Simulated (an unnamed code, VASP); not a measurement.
## TiAu: VASP beside the unnamed code

Aim: how closely do two programs agree when they are given the same cell, functional and k mesh? The cell is a member of a volume series, scaled by 0.94 from a relaxed one, so a pressure remains.

Main program and level: unnamed code; plane waves, with VASP 6.6.1 beside it; single point at PBEsol with D3(BJ) and electric field gradients at PBEsol with D3(BJ).

## Step 1: Set-up

It takes space group Pmma (No. 51, orthorhombic). Conventional cell: a = 4.461 Å, b = 2.752 Å, c = 4.764 Å, α = 90.00°, β = 90.00°, γ = 90.00°. Nearest to Ti lie 8 Au at 2.70 to 2.77 Å and 4 Ti at 2.75 to 2.83 Å. Nearest to Au lie 8 Ti at 2.70 to 2.77 Å and 4 Au at 2.75 to 2.81 Å. Farther neighbours are not listed.

As a file:

```
Ti Au
1.0
     4.46079    0.00000    0.00000
     0.00000    2.75162    0.00000
     0.00000    0.00000    4.76422
Ti Au
2 2
Direct
  0.25000 0.00000 0.81668
  0.75000 0.00000 0.18332
  0.25000 0.50000 0.32115
  0.75000 0.50000 0.67885
```

## Step 2: VASP: single point, PBEsol with D3(BJ)

With cell and atoms fixed, the geometry can't cause a difference; cores, projectors, grids and the points listed under the comparison can.

Lines of VASP's logs that name or quote its potential files are left out.

File INCAR:

```
SYSTEM = TiAu
PREC = Accurate
ENCUT = 400
EDIFF = 1E-06
NELM = 100
ISMEAR = 1
SIGMA = 0.2
LREAL = .FALSE.
ALGO = Normal
GGA = PS
IVDW = 12
NBANDS = 29
LORBIT = 11
LWAVE = .FALSE.
LCHARG = .FALSE.
KPAR = 4
ISIF = 2
```

File POSCAR:

```
TiAu
1.0
    4.4607918209      0.0000000000      0.0000000000
    0.0000000000      2.7516170737      0.0000000000
    0.0000000000      0.0000000000      4.7642171388
Ti Au
2 2
Direct
    0.2500000000      0.0000000000      0.8166752463
    0.7500000000      0.0000000000      0.1833247537
    0.2500000000      0.5000000000      0.3211522654
    0.7500000000      0.5000000000      0.6788477346
```

File KPOINTS:

```
Automatic mesh
0
Gamma
6 9 6
0 0 0
```

The projector-augmented-wave data sets are Ti_sv and Au (PBE family, release 64).

Launch:

```
$ mpirun -np 4 vasp_std
```

Numbers of over 12 decimals in the logs are rounded to 6 here.

The log of the run:

```text
[banner, memory and clock lines left out]
running    4 mpi-ranks, on    1 nodes
 distrk:  each k-point on    1 cores,    4 groups
 distr:  one band on    1 cores,    1 groups

 POSCAR found type information on POSCAR TiAu
 POSCAR found :  2 types and       4 ions
|                                                                             |
|               ----> ADVICE to this user running VASP <----                  |
|                                                                             |
|     You enforced a specific xc type in the INCAR file but a different       |
|     [... a line on the potential file left out ...]
|     I HOPE YOU KNOW WHAT YOU ARE DOING!                                     |
|                                                                             |

 LDA part: xc-table for (Slater+PW92), standard interpolation
 POSCAR, INCAR and KPOINTS ok, starting setup
 FFT: planning ... GRIDC
 FFT: planning ... GRID_SOFT
 FFT: planning ... GRID
 WAVECAR not read
 entering main loop
       N       E                     dE             d eps       ncg     rms          rms(c)
DAV:   1     0.471274362002E+03    0.47127E+03   -0.20008E+04  4648   0.160E+03
DAV:   2     0.213296163327E+02   -0.44994E+03   -0.43286E+03  4840   0.469E+02
DAV:   3    -0.264777277043E+02   -0.47807E+02   -0.46317E+02  7835   0.135E+02
DAV:   4    -0.293545304392E+02   -0.28768E+01   -0.28332E+01  5989   0.301E+01
DAV:   5    -0.294941204335E+02   -0.13959E+00   -0.13952E+00  6466   0.565E+00    0.208E+01
DAV:   6    -0.261283375735E+02    0.33658E+01   -0.10598E+01  4763   0.258E+01    0.961E+00
DAV:   7    -0.259973481370E+02    0.13099E+00   -0.32429E+00  7047   0.130E+01    0.358E+00
DAV:   8    -0.258515847094E+02    0.14576E+00   -0.95372E-01  6111   0.739E+00    0.329E+00
DAV:   9    -0.258427391664E+02    0.88455E-02   -0.80949E-02  5329   0.279E+00    0.723E-01
DAV:  10    -0.258376631829E+02    0.50760E-02   -0.17808E-02  5911   0.132E+00    0.750E-02
DAV:  11    -0.258378355594E+02   -0.17238E-03   -0.15084E-03  7219   0.232E-01    0.664E-02
DAV:  12    -0.258378293036E+02    0.62558E-05   -0.92198E-05  5717   0.765E-02    0.385E-02
DAV:  13    -0.258378420251E+02   -0.12721E-04   -0.19220E-05  5487   0.394E-02    0.227E-02
DAV:  14    -0.258378380188E+02    0.40063E-05   -0.27359E-05  6289   0.399E-02    0.317E-03
DAV:  15    -0.258378382151E+02   -0.19632E-06   -0.51301E-07  3141   0.618E-03
   1 F= -.28725847E+02 E0= -.28724239E+02  d E =-.482260E-02
```

Hardware: 4 MPI ranks of Intel Xeon 6975P-C (Granite Rapids), shared host.

OUTCAR, selected parts (step 2):

```text
ion  position               nearest neighbor table
   1  0.250  0.000  0.817-   4 2.70   4 2.70   4 2.70   4 2.70   3 2.73   3 2.73   3 2.77   3 2.77
                             2 2.83   2 2.83
   2  0.750  0.000  0.183-   3 2.70   3 2.70   3 2.70   3 2.70   4 2.73   4 2.73   4 2.77   4 2.77
                             1 2.83   1 2.83
   3  0.250  0.500  0.321-   2 2.70   2 2.70   2 2.70   2 2.70   1 2.73   1 2.73   1 2.77   1 2.77
                             4 2.81   4 2.81
   4  0.750  0.500  0.679-   1 2.70   1 2.70   1 2.70   1 2.70   2 2.73   2 2.73   2 2.77   2 2.77
                             3 2.81   3 2.81

  LATTYP: Found a simple orthorhombic cell.
 ALAT       =     2.7516170737
 B/A-ratio  =     1.6211528354
 C/A-ratio  =     1.7314244719

 Subroutine GETGRP returns: Found  8 space group operations
 (whereof  4 operations were pure point group operations)

The static configuration has the point symmetry C_2h.
 The point group associated with its full space group is D_2h.

 Found     80 irreducible k-points:

   k-points           NKPTS =     80   k-points in BZ     NKDIM =     80   number of bands    NBANDS=     29

   dimension x,y,z NGX =    30 NGY =   18 NGZ =   32
   dimension x,y,z NGXF=    60 NGYF=   36 NGZF=   64

   ENCUT  =  400.0 eV  29.40 Ry    5.42 a.u.   7.27  4.49  7.77*2*pi/ulx,y,z

   NELECT =      46.0000    total number of electrons

 k-points in reciprocal lattice and weights: Automatic mesh
   0.00000000  0.00000000  0.00000000       0.003
   0.16666667  0.00000000  0.00000000       0.006
   0.33333333  0.00000000  0.00000000       0.006
   0.50000000  0.00000000  0.00000000       0.003
   0.00000000  0.11111111  0.00000000       0.006
   0.16666667  0.11111111  0.00000000       0.012
   0.33333333  0.11111111  0.00000000       0.012
   0.50000000  0.11111111  0.00000000       0.006
   0.00000000  0.22222222  0.00000000       0.006
[...]
0.33333333  0.44444444  0.50000000       0.012
   0.50000000  0.44444444  0.50000000       0.006

 average (electrostatic) potential at core
       1 -69.1494       2 -69.1494       3 -63.2723       4 -63.2723

 E-fermi :  11.4417

 k-point     1 :       0.0000    0.0000    0.0000
  band No.  band energies     occupation
    ...
     20       8.0563      2.00000
     21       9.8365      2.00000
     22      10.7900      2.00004
     23      11.0097      2.00923
     24      11.2802      1.98387
     25      11.5284      0.33681
     26      13.3283     -0.00000
     27      13.9424     -0.00000
     28      14.0079     -0.00000
     29      14.2975     -0.00000

 k-point     2 :       0.1667    0.0000    0.0000
  band No.  band energies     occupation
    ...
     20       7.9366      2.00000
     21      10.1341      2.00000
     22      10.3710      2.00000
     23      10.9434      2.00241
     24      11.3388      1.75595
     25      11.6779     -0.07030
     26      13.2556     -0.00000
     27      13.8040     -0.00000
     28      14.0402     -0.00000
     29      14.2114     -0.00000

 k-point     3 :       0.3333    0.0000    0.0000
  band No.  band energies     occupation
    ...
     20       7.4440      2.00000
     21      10.0337      2.00000
     22      10.7864      2.00004
     23      11.1968      2.07092
     24      11.3493      1.69687
     25      11.9236     -0.00343
     26      12.5726     -0.00000
     27      13.6056     -0.00000
     28      13.7839     -0.00000
     29      14.0909     -0.00000

 Edisp (eV)   -2.88801

  Total       4.93085     4.47245     4.93187     0.00000     0.00000     0.00000
  in kB     135.09553   122.53618   135.12349     0.00000     0.00000     0.00000
  external pressure =      130.92 kB  Pullay stress =        0.00 kB

  energy-cutoff  :      400.00
  volume of cell :       58.48
      direct lattice vectors                 reciprocal lattice vectors
     4.460791821  0.000000000  0.000000000     0.224175447  0.000000000  0.000000000
     0.000000000  2.751617074  0.000000000     0.000000000  0.363422661  0.000000000
     0.000000000  0.000000000  4.764217139     0.000000000  0.000000000  0.209898074

 POSITION                                       TOTAL-FORCE (eV/Angst)
 -----------------------------------------------------------------------------------
      1.11520      0.00000      3.89082         0.000000     -0.000000      0.178777
      3.34559      0.00000      0.87340        -0.000000     -0.000000     -0.178777
      1.11520      1.37581      1.53004         0.000000      0.000000     -0.020318
      3.34559      1.37581      3.23418        -0.000000     -0.000000      0.020318
 -----------------------------------------------------------------------------------
    total drift:                                0.000000     -0.000000      0.000000

  FREE ENERGIE OF THE ION-ELECTRON SYSTEM (eV)
  ---------------------------------------------------
  free  energy   TOTEN  =       -28.7258469065 eV

  energy  without entropy=      -28.7210243021  energy(sigma->0) =      -28.72423937

 total charge
# of ion       s       p       d       tot
------------------------------------------
    1        2.213   6.158   1.994  10.365
    2        2.213   6.158   1.994  10.365
    3        0.756   0.651   8.583   9.989
    4        0.756   0.651   8.583   9.989
--------------------------------------------------
tot          5.937  13.617  21.155  40.708

[... 3 further parts left out ...]
```

Dispersion corrections of this kind ignore metallic screening and tend to overbind metals.

## Step 3: unnamed code: single point, PBEsol with D3(BJ)

The unnamed code runs on its default PAW (the set named soft_2) files.

The same cell, functional, mesh and smearing now go to the unnamed code, which takes its cutoff from its data sets.

File input.yaml:

```yaml
crystal:
  lattice:
    - [4.4607918209, 0.0, 0.0]
    - [0.0, 2.7516170737, 0.0]
    - [0.0, 0.0, 4.7642171388]
  atoms:
    - { symbol: Ti, position: [0.25, 0.0, 0.8166752463] }
    - { symbol: Ti, position: [0.75, 0.0, 0.1833247537] }
    - { symbol: Au, position: [0.25, 0.5, 0.3211522654] }
    - { symbol: Au, position: [0.75, 0.5, 0.6788477346] }
hamiltonian:
  xc: pbesol
  pseudopotentials: { kind: paw }
  dispersion: d3bj
kpoints:
  mp_grid: { grid: [6, 9, 6] }
scf:
  occupations: { method: methfessel_paxton, width: 0.2 }
  n_extra_bands: 5
output:
  forces: true
  stress: true
  eigenvalues: true
```

Launch:

```
$ dft run input.yaml --threads 2 --pin off --max-ram 4608MiB --backend cpu --events-out ev --progress --plain --runs-dir out
```

The log of the run:

```text
scf.n_extra_bands = 5 over 31 filled bands (N_el = 62.0): the run solves 36 bands
Engine: dft, aarch64-unknown-linux-gnu
Pseudopotentials: kind: paw
Pseudopotential: Ti, paw, valence charge 12, recommended cutoff 420 eV (normal), Ti.paw
Pseudopotential: Au, paw, valence charge 19, recommended cutoff 420 eV (normal), Au.paw
Functional definition: PBEsol
  exchange = pbesol_x
  correlation = pbesol_c
Crystal: 4 atoms, lattice volume = 58.478 Å³
Basis set: ecut = 420 eV, 1149 PW (Γ), exchange–correlation on 60×40×64 points (8 copies of the dense FFT grid, shifted against one another)
Bands: 36, of which v1, the nominal top of the filled ones, is band 31 counted from 1 (30 counted from 0)
Symmetry: 8 space group operations
Space group: Pmma (ITA 51), of the structure as read, at distance tolerance 3.9e-5 Å
k-points: 80 of 324
Non-local potential: Ti, projectors of the file, l = 0: 3, l = 1: 2, l = 2: 3, l = 3: 1
Non-local potential: Au, projectors of the file, l = 0: 3, l = 1: 2, l = 2: 2, l = 3: 1
PAW form: soft (Blöchl's): semilocal exchange-correlation on the pseudo side does not see the compensation charge
PAW frozen core: Ti, regenerated for the run's functional, and the local potential with it (the file was generated under x = pbe(κ = 0.804, μ = 0.219515), c = pbe(β = 0.066725))
PAW frozen core: Au, regenerated for the run's functional, and the local potential with it (the file was generated under x = pbe(κ = 0.804, μ = 0.219515), c = pbe(β = 0.066725))
PAW one-centre angular grid: Ti, 590 points (default); XC on 64 Gauss nodes
PAW one-centre angular grid: Au, 590 points (default); XC on 64 Gauss nodes
Initial density: superposition of atomic densities (neutral atoms: chi_scale 0, normalization atom), corrected by the library's trained network
Initial wavefunctions: pseudopotential atomic-orbital guess
Functional: x = pbesol(κ = 0.804, μ = 0.123457), c = pbesol(β = 0.046)
SCF iter   1: F=—  HF=-30966.216384 eV  |F-HF|=—  |Δ(HF+E_count)|=         —  Δρ=9.67e-3  dr2=4.04e-2  ethr=1.77e-3  ⟨swp⟩=3.9  Hψ=8525  notcnv=0
preconditioner: auto → Kerker (q_TF=auto, 2.755 Å⁻¹)  [metal: Δε(μ)=0.006 eV  Ē_g=6.059 eV  σ=0.200 eV  W_gap=0.02  n_scr=20 (ndim 8)  ℏωp=26.6 eV  f_vac=0.000  D(μ)=4.73/eV (n_scr^D=54)]
SCF iter   2: F=—  HF=-30966.208177 eV  |F-HF|=—  |Δ(HF+E_count)|=   8.21e-3  S|Δr|=    0.00e0  Δρ=4.66e-3  dr2=9.97e-3  ethr=6.52e-5  ⟨swp⟩=2.5  Hψ=4850  notcnv=0
SCF iter   3: F=—  HF=-30966.205588 eV  |F-HF|=—  |Δ(HF+E_count)|=   2.59e-3  S|Δr|=    0.00e0  Δρ=9.94e-4  dr2=8.88e-4  ethr=1.61e-5  ⟨swp⟩=2.0  Hψ=4059  notcnv=0
SCF iter   4: F=—  HF=-30966.205407 eV  |F-HF|=—  |Δ(HF+E_count)|=   1.81e-4  S|Δr|=    0.00e0  Δρ=2.03e-4  dr2=5.50e-5  ethr=1.43e-6  ⟨swp⟩=2.0  Hψ=4088  notcnv=0
SCF iter   5: F=—  HF=-30966.205395 eV  |F-HF|=—  |Δ(HF+E_count)|=   1.19e-5  S|Δr|=    0.00e0  Δρ=5.75e-5  dr2=1.83e-6  ethr=8.87e-8  ⟨swp⟩=2.0  Hψ=4030  notcnv=0
SCF iter   6: F=—  HF=-30966.205395 eV  |F-HF|=—  |Δ(HF+E_count)|=   2.69e-7  S|Δr|=    0.00e0  Δρ=1.63e-5  dr2=1.83e-7  ethr=2.95e-9  ⟨swp⟩=2.3  Hψ=4933  notcnv=0
SCF iter   7: F=-30966.205394 eV  HF=-30966.205394 eV  |F-HF|=4.61e-9  |Δ(HF+E_count)|=   3.57e-8  S|Δr|=    0.00e0  Δρ=4.36e-6  dr2=1.04e-8  ethr=1.61e-10  ⟨swp⟩=5.1  Hψ=10808  notcnv=0
SCF 1 converged in 7 iterations: F = -30966.205394 eV  dr2 = 1.04e-8
  greatest PAW one-centre occupation: 1.001 electrons in one spin orbital (limit 2), on the Au atom at site 3 (counted from 0), in its partial waves of l = 0
SCF converged after 7 iterations
Stability not checked: this state was not tested for a lower state beside it, because cold or Methfessel-Paxton smearing, or corrected tetrahedra, fill the levels in a way that the test cannot read (fill_not_monotonic; see scf.lower_state_search)
Free energy (F): -30966.205394 eV
Harris-Foulkes:  -30966.205394 eV  (|F-HF|=4.61e-9)
Internal energy: -30966.200513 eV  (E = F + TS)
E sigma→0 (E₀):  -30966.204174 eV
Entropy (-TS):   -0.004881 eV (-1.220 meV/atom)
Fermi energy:    20.898885 eV
--- Per-component energies (eV) ---
  E_band       = -595.993684
  E_kinetic    = 1767.208015
  E_local      = -4727.280976  (includes V_loc(G=0)·N_el)
  E_nonlocal   = 166.041683
  E_hartree    = 2032.936893
  E_xc         = -655.446369
  E_vxc        = -804.108640  (∫ρ·V_xc dr)
  E_paw        = -21173.125565  (= ΣΔE_a)
  E_vpaw       = -1063.725373  (= ΣTr[D̂ρ^β])
  E_aug_tail   = 0.002878  (compensation charges beyond the density's cutoff)
  E_ewald      = -8374.545940
  E_disp       = -2.888859  (pairwise vdW)
  E_core_change = 0.897727  (= ΣΔE_core)
  E_smearing   = -0.004881  (= −TS)
  E_closure    = -0.000000  (closes the sum)
  Σ components = -30966.205394   (vs F -30966.205394, Δ=0.00e0)
--- Forces (eV/Å), atoms counted from 1 ---
  atom   1  Ti     0.00000000     0.00000000     0.18036311
  atom   2  Ti     0.00000000     0.00000000    -0.18036311
  atom   3  Au     0.00000000     0.00000000    -0.02241796
  atom   4  Au     0.00000000     0.00000000     0.02241796
  max |Σ_I F_I| component: 0.00e0 eV/Å
--- Stress (GPa, compression-positive) ---
       14.168914       0.000000       0.000000
        0.000000      12.809488       0.000000
        0.000000       0.000000      14.174433
  P = ⅓ Tr σ = 13.7176 GPa (137.176 kbar)
--- Band table (eV; the first three rows and the last of 80) ---
  k-point 0: bands = [... 27 lower, 17.5115, 19.2844, 20.2361, 20.4635, 20.7353, 20.9870, 22.7928, 23.4088, ... 1 higher]
  k-point 1: bands = [... 27 lower, 17.0919, 19.2590, 20.1433, 20.3869, 20.6534, 20.8965, 23.2540, 23.3147, ... 1 higher]
  k-point 2: bands = [... 27 lower, 16.6799, 19.1962, 20.0484, 20.2554, 20.4867, 20.7434, 22.1745, 22.9877, ... 1 higher]
  k-point 79: bands = [... 27 lower, 19.2273, 20.5826, 20.5826, 21.5009, 21.5009, 21.8855, 21.8855, 23.3324, ... 1 higher]
```

Run time: 3.2 s. Hardware: 2 threads of Arm Neoverse V2, shared host; peak memory 0.42 GiB.

The column dr2 measures how far the density is from self-consistency, as an energy; F and HF (Harris–Foulkes) agree once it is small.

The run ends at a pressure of 13.72 GPa, with forces up to 0.18 eV/Å.

## Step 4: Side by side

Known differences besides the PAW data sets themselves: the data sets hold 62 valence electrons in the unnamed code (default PAW (the set named soft_2) files) and 46 in VASP; the cutoff is 420 eV in the unnamed code and 400 eV in VASP; the unnamed code makes its cores anew for this functional, VASP keeps those of its PBE data sets; VASP leaves aspherical gradient terms in its spheres out (LASPH is not set), the unnamed code keeps them. Total energies have different zeros and are not compared.

Both answers:

```csv
quantity,unnamed code,VASP,difference
pressure (GPa),13.72,13.09,+0.63
```

Forces (eV/Å; atoms numbered as in POSCAR):

```csv
atom,"unnamed code x, y, z","VASP x, y, z"
Ti1,"0.000, 0.000, 0.180","0.000, 0.000, 0.179"
Ti2,"0.000, 0.000, -0.180","0.000, 0.000, -0.179"
Au3,"0.000, 0.000, -0.022","0.000, 0.000, -0.020"
Au4,"0.000, 0.000, 0.022","0.000, 0.000, 0.020"
```

The forces differ by 1.1 meV/Å r.m.s., which is 1.5 % of the r.m.s. force of 0.07 eV/Å (both taken over all components).

## Step 5: unnamed code: single point, PBEsol with D3(BJ)

With cell and atoms fixed, the geometry can't cause a difference; cores, projectors, grids and the points listed under the comparison can. The cell compared in this pair holds 65.94 Å³, against 58.48 Å³ for the pair before.

The cell is a member of a volume series, scaled by 1.06 from a relaxed one, so a pressure remains.

Edit input.yaml of step 3 so:

```diff
@@ -2,5 +2,5 @@
   lattice:
-    - [4.4607918209, 0.0, 0.0]
-    - [0.0, 2.7516170737, 0.0]
-    - [0.0, 0.0, 4.7642171388]
+    - [4.6430635329, 0.0, 0.0]
+    - [0.0, 2.8640504656, 0.0]
+    - [0.0, 0.0, 4.9588870649]
   atoms:
```

The log of the run:

```text
[...]
Crystal: 4 atoms, lattice volume = 65.943 Å³
Basis set: ecut = 420 eV, 1299 PW (Γ), exchange–correlation on 64×40×72 points (8 copies of the dense FFT grid, shifted against one another)
Bands: 36, of which v1, the nominal top of the filled ones, is band 31 counted from 1 (30 counted from 0)
Symmetry: 8 space group operations
[...]
k-points: 80 of 324
[...]
k-point 0: bands = [... 27 lower, 14.9499, 16.5968, 17.4644, 17.6804, 17.8858, 18.1061, 19.6868, 20.1830, ... 1 higher]
  k-point 1: bands = [... 27 lower, 14.5403, 16.6038, 17.3955, 17.6187, 17.8285, 18.0438, 20.0544, 20.1122, ... 1 higher]
  k-point 2: bands = [... 27 lower, 14.1870, 16.5992, 17.3277, 17.5124, 17.7052, 17.9302, 19.1609, 19.8685, ... 1 higher]
  k-point 79: bands = [... 27 lower, 16.4456, 17.7734, 17.7734, 18.5636, 18.5636, 18.8753, 18.8753, 20.0785, ... 1 higher]
[key lines of the parts left out:]
SCF converged after 7 iterations
Free energy (F): -30966.254509 eV
Fermi energy:    18.048558 eV
P = ⅓ Tr σ = -9.0806 GPa (-90.806 kbar)
```

Elapsed: 4.5 s, on 2 threads; peak memory 0.43 GiB; 8.8 s of CPU time.

The run ends at a pressure of -9.08 GPa, with forces up to 0.14 eV/Å.

(Part 1 of 2 ends here.)

[Lines on the potential files, build, host, timing and source positions are cut from VASP's logs without a mark.]

[Logs are printed without paths, hosts, clocks, repeated set-up lines and the standing remarks that a program may print on its own settings, such as how far it seeks lower states.]

[Hosts, paths, dates, database ids (printed as entryN), source tags and the programs' standing remarks are cut or masked in the printed files.]
